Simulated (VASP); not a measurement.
# Si (Fd-3m) in VASP: single point with LDA

Aim: the single point of Si with LDA.

All numbers are computed with VASP 6.6.1; they aren't measurements. Logs are shortened: lines on timing, memory, paths and dates and some standing lists are left out, and cuts for length are marked.

**1. The cell of the first run**

It takes space group Fd-3m (No. 227, cubic). The conventional cell has a = 5.319 Å, b = 5.319 Å, c = 5.319 Å, α = 90.00°, β = 90.00°, γ = 90.00°. Si (site symmetry -43m) is surrounded by 4 Si at 2.30 Å.

**2. Single point, LDA (hydrostatic strain -2%)**

File INCAR:

```
PREC = Accurate
ENCUT = 520
EDIFF = 1E-6
ISMEAR = 0
SIGMA = 0.01
LREAL = False
LASPH = True
NELM = 100
ALGO = Normal
ISIF = 2
LWAVE = False
LCHARG = False
NBANDS = 11
LUSENCCL = False
```

File KPOINTS:

```
Automatic mesh
0
Gamma
  8 8 8
```

File POSCAR:

```
Si
1.0
    0.0000000000      2.6592888000      2.6592888000
    2.6592888000      0.0000000000      2.6592888000
    2.6592888000      2.6592888000      0.0000000000
Si
2
Direct
    0.2500000000      0.2500000000      0.2500000000
    0.0000000000      0.0000000000      0.0000000000
```

Potentials or basis: VASP PAW LDA potentials, release 64 (Si).

Launch:

```console
cat potpaw_LDA.64/Si/POTCAR > POTCAR
mpirun -np 1 vasp_std > vasp.out
```

OUTCAR:

```text
PREC = Accurate
   ENCUT = 520
   EDIFF = 1E-6
   ISMEAR = 0
   LREAL = False
   LASPH = True
   NELM = 100
   ISIF = 2

 ion  position               nearest neighbor table
   1  0.250  0.250  0.250-   2 2.30   2 2.30   2 2.30   2 2.30
   2  0.000  0.000  0.000-   1 2.30   1 2.30   1 2.30   1 2.30

  LATTYP: Found a face centered cubic cell.
 ALAT       =     5.3185776000

  Lattice vectors:

 A1 = (   0.0000000000,   2.6592888000,   2.6592888000)
 A2 = (   2.6592888000,   0.0000000000,   2.6592888000)
 A3 = (   2.6592888000,   2.6592888000,   0.0000000000)

Analysis of symmetry for initial positions (statically):
=====================================================================
 Subroutine PRICEL returns:
 Original cell was already a primitive cell.

 Routine SETGRP: Setting up the symmetry group for a
 face centered cubic supercell.

 Subroutine GETGRP returns: Found 48 space group operations
 (whereof 24 operations were pure point group operations)
 out of a pool of 48 trial point group operations.

The static configuration has the point symmetry T_d .
 The point group associated with its full space group is O_h .

Analysis of symmetry for dynamics (positions and initial velocities):
=====================================================================
 Subroutine PRICEL returns:
 Original cell was already a primitive cell.

 Routine SETGRP: Setting up the symmetry group for a
 face centered cubic supercell.

 Subroutine GETGRP returns: Found 48 space group operations
 (whereof 24 operations were pure point group operations)
 out of a pool of 48 trial point group operations.

The dynamic configuration has the point symmetry T_d .
 The point group associated with its full space group is O_h .

 Subroutine INISYM returns: Found 48 space group operations
 (whereof 24 operations are pure point group operations),
 and found     1 'primitive' translations

----------------------------------------------------------------------------------------

                                     Primitive cell

  volume of cell :      37.6120

  direct lattice vectors                    reciprocal lattice vectors
     0.000000000  2.659288800  2.659288800    -0.188020195  0.188020195  0.188020195
     2.659288800  0.000000000  2.659288800     0.188020195 -0.188020195  0.188020195
     2.659288800  2.659288800  0.000000000     0.188020195  0.188020195 -0.188020195

  length of vectors
     3.760802287  3.760802287  3.760802287     0.325660531  0.325660531  0.325660531

  position of ions in fractional coordinates (direct lattice)
     0.250000000  0.250000000  0.250000000
     0.000000000  0.000000000  0.000000000

  ion indices of the primitive-cell ions
   primitive index   ion index
                 1           1
                 2           2

----------------------------------------------------------------------------------------

 KPOINTS: Automatic mesh

Automatic generation of k-mesh.
 Grid dimensions read from file:
 generate k-points for:    8    8    8

 Generating k-lattice:

  Cartesian coordinates                     Fractional coordinates (reciprocal lattice)
    -0.023502524  0.023502524  0.023502524     0.125000000  0.000000000  0.000000000
     0.023502524 -0.023502524  0.023502524     0.000000000  0.125000000  0.000000000
     0.023502524  0.023502524 -0.023502524     0.000000000  0.000000000  0.125000000

  Length of vectors
     0.040707566  0.040707566  0.040707566

  Shift w.r.t. Gamma in fractional coordinates (k-lattice)
     0.000000000  0.000000000  0.000000000

 Subroutine IBZKPT returns following result:
 ===========================================

 Found     29 irreducible k-points:

 Following reciprocal coordinates:
            Coordinates               Weight
  0.000000  0.000000  0.000000      1.000000
  0.125000  0.000000  0.000000      8.000000
  0.250000  0.000000  0.000000      8.000000
  0.375000  0.000000  0.000000      8.000000
  0.500000  0.000000  0.000000      4.000000
  0.125000  0.125000  0.000000      6.000000
[... 16 lines left out ...]
  0.500000  0.250000  0.125000     48.000000
 -0.375000  0.250000  0.125000     24.000000
 [... further k-points ...]
   k-points           NKPTS =     29   k-points in BZ     NKDIM =     29   number of bands    NBANDS=     11
   number of dos      NEDOS =    301   number of ions     NIONS =      2
   total plane-waves  NPLWV =  21952
   dimension x,y,z NGX =    28 NGY =   28 NGZ =   28
   dimension x,y,z NGXF=    56 NGYF=   56 NGZF=   56
   ions per type =               2
   NGX,Y,Z   is equivalent  to a cutoff of  12.38, 12.38, 12.38 a.u.
   NGXF,Y,Z  is equivalent  to a cutoff of  24.75, 24.75, 24.75 a.u.
 SYSTEM =  unknown system
   PREC   = accura    normal or accurate (medium, high low for compatibility)
   ISTART =      0    job   : 0-new  1-cont  2-samecut
   ICHARG =      2    charge: 1-file 2-atom 10-const
   ISPIN  =      1    spin polarized calculation?
   LNONCOLLINEAR =      F non collinear calculations
   LSORBIT =      F    spin-orbit coupling
   LASPH  =      T    aspherical Exc in radial PAW
   ENCUT  =  520.0 eV  38.22 Ry    6.18 a.u.   6.99  6.99  6.99*2*pi/ulx,y,z
   NELM   =    100;   NELMIN=  2; NELMDL= -5     # of ELM steps
   EDIFF  = 0.1E-05   stopping-criterion for ELM
   LREAL  =      F    real-space projection
   EDIFFG = 0.1E-04   stopping-criterion for IOM
   NSW    =      0    number of steps for IOM
   IBRION =     -1    ionic relax: 0-MD 1-quasi-New 2-CG
   NFREE  =      0    steps in history (QN), initial steepest desc. (CG)
   ISIF   =      2    stress and relaxation
   ISYM   =      2    0-nonsym 1-usesym 2-fastsym
   POTIM  = 0.5000    time-step for ionic-motion
   TEBEG  =    0.0;   TEEND  =   0.0 temperature during run
   PSTRESS=    0.0 pullay stress
   NELECT =       8.0000    total number of electrons
   NUPDOWN=      -1.0000    fix difference up-down
   EMIN   =  10.00;   EMAX   =-10.00  energy-range for DOS
   EFERMI =   0.00;   METHOD = LEGACY
   ISMEAR =     0;   SIGMA  =   0.01  broadening in eV -4-tet -1-fermi 0-gaus
   EFERMI_NEDOS =   21; number of points for ismear=-14 and -15
   IALGO  =     38    algorithm
   IMIX   =      4    mixing-type and parameters
     AMIX     =   0.40;   BMIX     =  1.00
     AMIX_MAG =   1.60;   BMIX_MAG =  1.00
  volume/ion in A,a.u.               =      18.81       126.91
  Fermi-wavevector in a.u.,A,eV,Ry     =   0.977228  1.846694 12.993223  0.954975
  Thomas-Fermi vector in A             =   2.107909
   LORBIT       =      0    0 simple, 1 ext, 2 COOP (PROOUT), +10 PAW based schemes
   GGA     = CA    functional components
   LHFCALC =     F    Hartree Fock is set to
   AEXX    =    0.0000 exact exchange contribution
   IVDW    =     0    specifies the selected vdW correction
   LEPSILON=     F    determine dielectric tensor
   LRPA    =     F    only Hartree local field effects (RPA)
 non-spin polarized calculation
 Gauss-broadening in eV      SIGMA  =   0.01
  energy-cutoff  :      520.00
  volume of cell :       37.61
 maximum number of plane-waves:      1036
   NGX = 13   NGY = 13   NGZ = 13

 number of electron       8.0000000 magnetization

 Free energy of the ion-electron system (eV)
  ---------------------------------------------------
  ext. energy  EPLUGINS =         0.00000000
  ---------------------------------------------------
  free energy    TOTEN  =       -11.88786369 eV

  energy without entropy =      -11.88786369  energy(sigma->0) =      -11.88786369

 E-fermi :   6.5355     XC(G=0):  -9.8423

 val. band max:        6.4283236048   @ k =   0.0000   0.0000   0.0000
 cond. band min:       6.8409544507   @ k =   0.3750   0.3750   0.0000
 fundamental gap:      0.4126308459
 Fermi energy:         6.5355341900

 k-point     1 :       0.0000    0.0000    0.0000
  band No.  band energies     occupation
      1      -5.9681      2.00000
      2       6.4283      2.00000
      3       6.4283      2.00000
      4       6.4283      2.00000
      5       8.9763      0.00000
      6       8.9763      0.00000
      7       8.9763      0.00000
      8      10.3689      0.00000
      9      14.1854      0.00000
     10      14.1854      0.00000
     11      14.3767      0.00000

 k-point     2 :       0.1250    0.0000    0.0000
  band No.  band energies     occupation
      1      -5.7527      2.00000
      2       4.7908      2.00000
      3       6.1203      2.00000
      4       6.1203      2.00000
      5       9.0179      0.00000
      6       9.4268      0.00000
      7       9.4268      0.00000
      8      11.5971      0.00000
      9      13.6561      0.00000
     10      13.6561      0.00000
     11      15.2134      0.00000

 k-point     3 :       0.2500    0.0000    0.0000
  band No.  band energies     occupation
      1      -5.1226      2.00000
      2       2.3638      2.00000
      3       5.6287      2.00000
      4       5.6287      2.00000
      5       8.5719      0.00000
      6       9.9389      0.00000
      7       9.9389      0.00000
      8      13.6162      0.00000
      9      13.6162      0.00000
     10      13.7085      0.00000
     11      15.4376      0.00000

 k-point     4 :       0.3750    0.0000    0.0000
  band No.  band energies     occupation
      1      -4.1679      2.00000
      2       0.2357      2.00000
      3       5.2926      2.00000
      4       5.2926      2.00000
      5       8.2108      0.00000
      6       9.8232      0.00000
      7       9.8232      0.00000
      8      14.2359      0.00000
      9      15.0978      0.00000
     10      15.0978      0.00000
     11      16.4959      0.00000
[... 239 lines left out ...]
 k-point    22 :       0.3750    0.2500    0.1250
  band No.  band energies     occupation
      1      -4.5631      2.00000
      2       2.0714      2.00000
      3       3.5198      2.00000
      4       4.9201      2.00000
      5       8.8208      0.00000
      6      10.3929      0.00000
      7      10.5899      0.00000
      8      12.0507      0.00000
      9      14.3791      0.00000
     10      17.0752      0.00000
     11      17.7034      0.00000

 k-point    23 :       0.5000    0.2500    0.1250
  band No.  band energies     occupation
      1      -3.6155      2.00000
      2       0.4189      2.00000
      3       2.9018      2.00000
      4       4.3720      2.00000
      5       9.2539      0.00000
      6       9.9793      0.00000
      7      11.4877      0.00000
      8      12.4799      0.00000
      9      15.6418      0.00000
     10      16.3644      0.00000
     11      18.5956      0.00000

 k-point    24 :      -0.3750    0.2500    0.1250
  band No.  band energies     occupation
      1      -2.9019      2.00000
      2      -0.6101      2.00000
      3       2.7823      2.00000
      4       4.1206      2.00000
      5       9.4345      0.00000
      6       9.5436      0.00000
      7      12.4551      0.00000
      8      13.6320      0.00000
      9      13.9989      0.00000
     10      17.1231      0.00000
     11      18.4657      0.00000

 [... further k-points ...]
[... 5 lines left out ...]
  --------------------------------------------------------------------------------------
  -------------------------------------------------------------------------------------
  Total        1.1861799      1.1861799      1.1861799      0.0000000      0.0000000      0.0000000
  in kB       50.5282930     50.5282930     50.5282930      0.0000000      0.0000000      0.0000000
  external PRESSURE =      50.5282930 kB  Pullay stress =       0.0000000 kB

 VOLUME and BASIS-vectors are now :
 -----------------------------------------------------------------------------
  energy-cutoff  :      520.00
  volume of cell :       37.61
      direct lattice vectors                 reciprocal lattice vectors
     0.000000000  2.659288800  2.659288800    -0.188020195  0.188020195  0.188020195
     2.659288800  0.000000000  2.659288800     0.188020195 -0.188020195  0.188020195
     2.659288800  2.659288800  0.000000000     0.188020195  0.188020195 -0.188020195

 POSITION                                       TOTAL-FORCE (eV/Angst)
 -----------------------------------------------------------------------------------
      1.32964      1.32964      1.32964         0.000000      0.000000      0.000000
      0.00000      0.00000      0.00000        -0.000000     -0.000000     -0.000000
 -----------------------------------------------------------------------------------
    total drift:                                0.000000      0.000000     -0.000000

  FREE ENERGIE OF THE ION-ELECTRON SYSTEM (eV)
  ---------------------------------------------------
  free  energy   TOTEN  =       -11.8878636878 eV

  energy  without entropy=      -11.8878636878  energy(sigma->0) =      -11.88786369
```

It took 29 s on 1 × NVIDIA H100 80GB with 1 thread of AMD EPYC 7R13 (Zen 3), shared host; peak memory 1.2 GiB.

What came out:

| Item | Value |
| --- | --- |
| Free energy | -11.8879 eV |
| Pressure | 5.1 GPa |
| Band gap on the k mesh | 0.41 eV, indirect (least direct gap 2.55 eV) |
